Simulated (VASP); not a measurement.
# Si (P6/mmm) in VASP: notebook

The runs below take Si through single point, with LDA.

Program: VASP 6.6.1. These are calculated values, not measurements. Logs are shortened: lines on timing, memory, paths and dates and some standing lists are left out, and cuts for length are marked.

## Step 1: The cell of the first run

Symmetry: P6/mmm, No. 191, hexagonal system. The conventional cell has a = 2.581 Å, b = 2.581 Å, c = 2.392 Å, α = 90.00°, β = 90.00°, γ = 120.00°. Si (site symmetry 6/mmm) has 8 Si at 2.39 to 2.58 Å within 3.2 Å.

## Step 2: Single point, LDA (strain -0.015 along x and y, -0.030 along z)

INCAR reads:

```
SYSTEM = Si
  PREC = Accurate
  ENCUT = 520
  EDIFF = 1E-7
  ISMEAR = 0
  SIGMA = 0.15
  LREAL = .False.
  LASPH = .True.
  NELM = 100
  ALGO = Normal
  ISIF = 2
  LWAVE = .False.
  LCHARG = .True.
  LELF = .True.
  LVHAR = .True.
  NBANDS = 8
```

KPOINTS reads:

```
regular mesh
0
Gamma
  24 24 20
  0 0 0
```

POSCAR reads:

```
Si
1.0
    2.5812346727      0.0000000000      0.0000000000
   -1.2906173364      2.2354147996      0.0000000000
    0.0000000000      0.0000000000      2.3923637583
Si
1
Direct
    0.0000000000      0.0000000000      0.0000000000
```

Potentials or basis: VASP PAW LDA potentials, release 64 (Si).

On the command line:

```console
$ cat potpaw_LDA.64/Si/POTCAR > POTCAR
$ mpirun -np 1 vasp_std > vasp.out
```

OUTCAR:

```text
SYSTEM = Si
   PREC = Accurate
   ENCUT = 520
   EDIFF = 1E-7
   ISMEAR = 0
   LREAL = .False.
   LASPH = .True.
   NELM = 100
   ISIF = 2

 ion  position               nearest neighbor table
   1  0.000  0.000  0.000-

  LATTYP: Found a hexagonal cell.
 ALAT       =     2.5812346727
 C/A-ratio  =     0.9268292355

  Lattice vectors:

 A1 = (   2.5812346727,   0.0000000000,   0.0000000000)
 A2 = (  -1.2906173364,   2.2354147996,   0.0000000000)
 A3 = (   0.0000000000,   0.0000000000,   2.3923637583)

Analysis of symmetry for initial positions (statically):
=====================================================================
 Subroutine PRICEL returns:
 Original cell was already a primitive cell.

 Routine SETGRP: Setting up the symmetry group for a
 hexagonal supercell.

 Subroutine GETGRP returns: Found 24 space group operations
 (whereof 24 operations were pure point group operations)
 out of a pool of 24 trial point group operations.

The static configuration has the point symmetry D_6h.

Analysis of symmetry for dynamics (positions and initial velocities):
=====================================================================
 Subroutine PRICEL returns:
 Original cell was already a primitive cell.

 Routine SETGRP: Setting up the symmetry group for a
 hexagonal supercell.

 Subroutine GETGRP returns: Found 24 space group operations
 (whereof 24 operations were pure point group operations)
 out of a pool of 24 trial point group operations.

The dynamic configuration has the point symmetry D_6h.

 Subroutine INISYM returns: Found 24 space group operations
 (whereof 24 operations are pure point group operations),
 and found     1 'primitive' translations

----------------------------------------------------------------------------------------

                                     Primitive cell

  volume of cell :      13.8043

  direct lattice vectors                    reciprocal lattice vectors
     2.581234673  0.000000000  0.000000000     0.387411501  0.223672135  0.000000000
    -1.290617336  2.235414800  0.000000000     0.000000000  0.447344269  0.000000000
     0.000000000  0.000000000  2.392363758     0.000000000  0.000000000  0.417996635

  length of vectors
     2.581234673  2.581234673  2.392363758     0.447344269  0.447344269  0.417996635

  position of ions in fractional coordinates (direct lattice)
     0.000000000  0.000000000  0.000000000

  ion indices of the primitive-cell ions
   primitive index   ion index
                 1           1

----------------------------------------------------------------------------------------

 KPOINTS: regular mesh

Automatic generation of k-mesh.
 Grid dimensions read from file:
 generate k-points for:   24   24   20

 Generating k-lattice:

  Cartesian coordinates                     Fractional coordinates (reciprocal lattice)
     0.016142146  0.009319672  0.000000000     0.041666667  0.000000000  0.000000000
     0.000000000  0.018639345  0.000000000     0.000000000  0.041666667  0.000000000
     0.000000000  0.000000000  0.020899832     0.000000000  0.000000000  0.050000000

  Length of vectors
     0.018639345  0.018639345  0.020899832

  Shift w.r.t. Gamma in fractional coordinates (k-lattice)
     0.000000000  0.000000000  0.000000000

 Subroutine IBZKPT returns following result:
 ===========================================

 Found    671 irreducible k-points:

 Following reciprocal coordinates:
            Coordinates               Weight
  0.000000  0.000000  0.000000      1.000000
  0.041667  0.000000  0.000000      6.000000
  0.083333  0.000000  0.000000      6.000000
  0.125000 -0.000000  0.000000      6.000000
  0.166667 -0.000000  0.000000      6.000000
  0.208333  0.000000  0.000000      6.000000
[... 16 lines left out ...]
  0.416667  0.041667  0.000000     12.000000
  0.458333  0.041667  0.000000     12.000000
 [... further k-points ...]
   k-points           NKPTS =    671   k-points in BZ     NKDIM =    671   number of bands    NBANDS=      8
   number of dos      NEDOS =    301   number of ions     NIONS =      1
   total plane-waves  NPLWV =   7200
   dimension x,y,z NGX =    20 NGY =   20 NGZ =   18
   dimension x,y,z NGXF=    40 NGYF=   40 NGZF=   36
   ions per type =               1
   NGX,Y,Z   is equivalent  to a cutoff of  12.88, 12.88, 12.51 a.u.
   NGXF,Y,Z  is equivalent  to a cutoff of  25.76, 25.76, 25.02 a.u.
 SYSTEM =  Si
   PREC   = accura    normal or accurate (medium, high low for compatibility)
   ISTART =      0    job   : 0-new  1-cont  2-samecut
   ICHARG =      2    charge: 1-file 2-atom 10-const
   ISPIN  =      1    spin polarized calculation?
   LNONCOLLINEAR =      F non collinear calculations
   LSORBIT =      F    spin-orbit coupling
   LASPH  =      T    aspherical Exc in radial PAW
   ENCUT  =  520.0 eV  38.22 Ry    6.18 a.u.   4.80  4.80  4.45*2*pi/ulx,y,z
   NELM   =    100;   NELMIN=  2; NELMDL= -5     # of ELM steps
   EDIFF  = 0.1E-06   stopping-criterion for ELM
   LREAL  =      F    real-space projection
   EDIFFG = 0.1E-05   stopping-criterion for IOM
   NSW    =      0    number of steps for IOM
   IBRION =     -1    ionic relax: 0-MD 1-quasi-New 2-CG
   NFREE  =      0    steps in history (QN), initial steepest desc. (CG)
   ISIF   =      2    stress and relaxation
   ISYM   =      2    0-nonsym 1-usesym 2-fastsym
   POTIM  = 0.5000    time-step for ionic-motion
   TEBEG  =    0.0;   TEEND  =   0.0 temperature during run
   PSTRESS=    0.0 pullay stress
   NELECT =       4.0000    total number of electrons
   NUPDOWN=      -1.0000    fix difference up-down
   EMIN   =  10.00;   EMAX   =-10.00  energy-range for DOS
   EFERMI =   0.00;   METHOD = LEGACY
   ISMEAR =     0;   SIGMA  =   0.15  broadening in eV -4-tet -1-fermi 0-gaus
   EFERMI_NEDOS =   21; number of points for ismear=-14 and -15
   IALGO  =     38    algorithm
   IMIX   =      4    mixing-type and parameters
     AMIX     =   0.40;   BMIX     =  1.00
     AMIX_MAG =   1.60;   BMIX_MAG =  1.00
  volume/ion in A,a.u.               =      13.80        93.16
  Fermi-wavevector in a.u.,A,eV,Ry     =   1.083321  2.047180 15.967589  1.173585
  Thomas-Fermi vector in A             =   2.219384
   LORBIT       =      0    0 simple, 1 ext, 2 COOP (PROOUT), +10 PAW based schemes
   GGA     = CA    functional components
   LHFCALC =     F    Hartree Fock is set to
   AEXX    =    0.0000 exact exchange contribution
   IVDW    =     0    specifies the selected vdW correction
   LEPSILON=     F    determine dielectric tensor
   LRPA    =     F    only Hartree local field effects (RPA)
 non-spin polarized calculation
 Gauss-broadening in eV      SIGMA  =   0.15
  energy-cutoff  :      520.00
  volume of cell :       13.80
 maximum number of plane-waves:       393
 NGX is ok and might be reduce to    20
   NGX =  9   NGY =  9   NGZ =  9

 number of electron       4.0000000 magnetization

 Free energy of the ion-electron system (eV)
  ---------------------------------------------------
  ext. energy  EPLUGINS =         0.00000000
  ---------------------------------------------------
  free energy    TOTEN  =        -5.72038619 eV

  energy without entropy =       -5.71590492  energy(sigma->0) =       -5.71814556

 E-fermi :  10.5047     XC(G=0): -11.3948

 val. band max:       10.5005867420   @ k =   0.3750   0.2500   0.4000
 cond. band min:      10.5092585307   @ k =   0.2500   0.0833   0.2000
 fundamental gap:      0.0086717887
 Fermi energy:        10.5046508398

 k-point     1 :       0.0000    0.0000    0.0000
  band No.  band energies     occupation
      1      -4.1655      2.00000
      2      18.1904      0.00000
      3      19.3419      0.00000
      4      21.0548      0.00000
      5      21.0548      0.00000
      6      22.7955      0.00000
      7      22.7955      0.00000
      8      28.4123      0.00000

 k-point     2 :       0.0417    0.0000    0.0000
  band No.  band energies     occupation
      1      -4.1153      2.00000
      2      17.9852      0.00000
      3      19.3834      0.00000
      4      20.6125      0.00000
      5      20.6369      0.00000
      6      22.8815      0.00000
      7      23.3239      0.00000
      8      28.9716      0.00000

 k-point     3 :       0.0833    0.0000    0.0000
  band No.  band energies     occupation
      1      -3.9649      2.00000
      2      17.2787      0.00000
      3      19.5079      0.00000
      4      19.8443      0.00000
      5      19.9029      0.00000
      6      23.0024      0.00000
      7      24.3503      0.00000
      8      30.3297      0.00000

 k-point     4 :       0.1250   -0.0000    0.0000
  band No.  band energies     occupation
      1      -3.7145      2.00000
      2      16.0520      0.00000
      3      19.0772      0.00000
      4      19.3322      0.00000
      5      19.7153      0.00000
      6      23.1418      0.00000
      7      25.5462      0.00000
      8      31.6420      0.00000

 k-point     5 :       0.1667   -0.0000    0.0000
  band No.  band energies     occupation
      1      -3.3645      2.00000
      2      14.5392      0.00000
      3      18.3706      0.00000
      4      18.8957      0.00000
      5      20.0051      0.00000
      6      23.3614      0.00000
      7      26.8497      0.00000
      8      32.5000      0.00000
[... 177 lines left out ...]
 k-point    22 :       0.3750    0.0417    0.0000
  band No.  band energies     occupation
      1       0.3338      2.00000
      2       6.1501      2.00000
      3      14.8895      0.00000
      4      18.2184      0.00000
      5      23.0208      0.00000
      6      26.6024      0.00000
      7      28.2870      0.00000
      8      32.2834      0.00000

 k-point    23 :       0.4167    0.0417    0.0000
  band No.  band energies     occupation
      1       1.2965      2.00000
      2       4.8371      2.00000
      3      14.7179      0.00000
      4      18.0796      0.00000
      5      23.7407      0.00000
      6      27.2834      0.00000
      7      27.4252      0.00000
      8      31.3373      0.00000

 k-point    24 :       0.4583    0.0417    0.0000
  band No.  band energies     occupation
      1       2.3006      2.00000
      2       3.6574      2.00000
      3      14.6320      0.00000
      4      18.0090      0.00000
      5      24.3350      0.00000
      6      26.5459      0.00000
      7      28.1002      0.00000
      8      30.5732      0.00000

 [... further k-points ...]
[... 5 lines left out ...]
  --------------------------------------------------------------------------------------
  -------------------------------------------------------------------------------------
  Total        0.4923068      0.4923068      0.9256465     -0.0000000     -0.0000000      0.0000000
  in kB       57.1391228     57.1391228    107.4342855     -0.0000000     -0.0000000      0.0000000
  external PRESSURE =      73.9041770 kB  Pullay stress =       0.0000000 kB

 VOLUME and BASIS-vectors are now :
 -----------------------------------------------------------------------------
  energy-cutoff  :      520.00
  volume of cell :       13.80
      direct lattice vectors                 reciprocal lattice vectors
     2.581234673  0.000000000  0.000000000     0.387411501  0.223672135  0.000000000
    -1.290617336  2.235414800  0.000000000     0.000000000  0.447344269  0.000000000
     0.000000000  0.000000000  2.392363758     0.000000000  0.000000000  0.417996635

 POSITION                                       TOTAL-FORCE (eV/Angst)
 -----------------------------------------------------------------------------------
      0.00000      0.00000      0.00000        -0.000000      0.000000      0.000000
 -----------------------------------------------------------------------------------
    total drift:                               -0.000000     -0.000000      0.000000

  FREE ENERGIE OF THE ION-ELECTRON SYSTEM (eV)
  ---------------------------------------------------
  free  energy   TOTEN  =        -5.7203861898 eV

  energy  without entropy=       -5.7159049239  energy(sigma->0) =       -5.71814556
```

Wall time 19 s (1 thread of Intel Xeon 6975P-C (Granite Rapids), shared host); peak memory 0.16 GiB.

Results:

```yaml
Free_energy: -5.7204 eV
Pressure: 7.4 GPa
Band_gap_on_the_k_mesh: zero (band 2 reaches 18.19 eV, above the bottom of band 3 at 5.57 eV)
```

Stress tensor (GPa, compression positive):
```
 5.71  0.00  0.00
 0.00  5.71  0.00
 0.00  0.00 10.74
```

Caveat: the cell differs from its parent crystal (strain -0.015 along x and y, -0.030 along z).

[end of part 1 of 2]
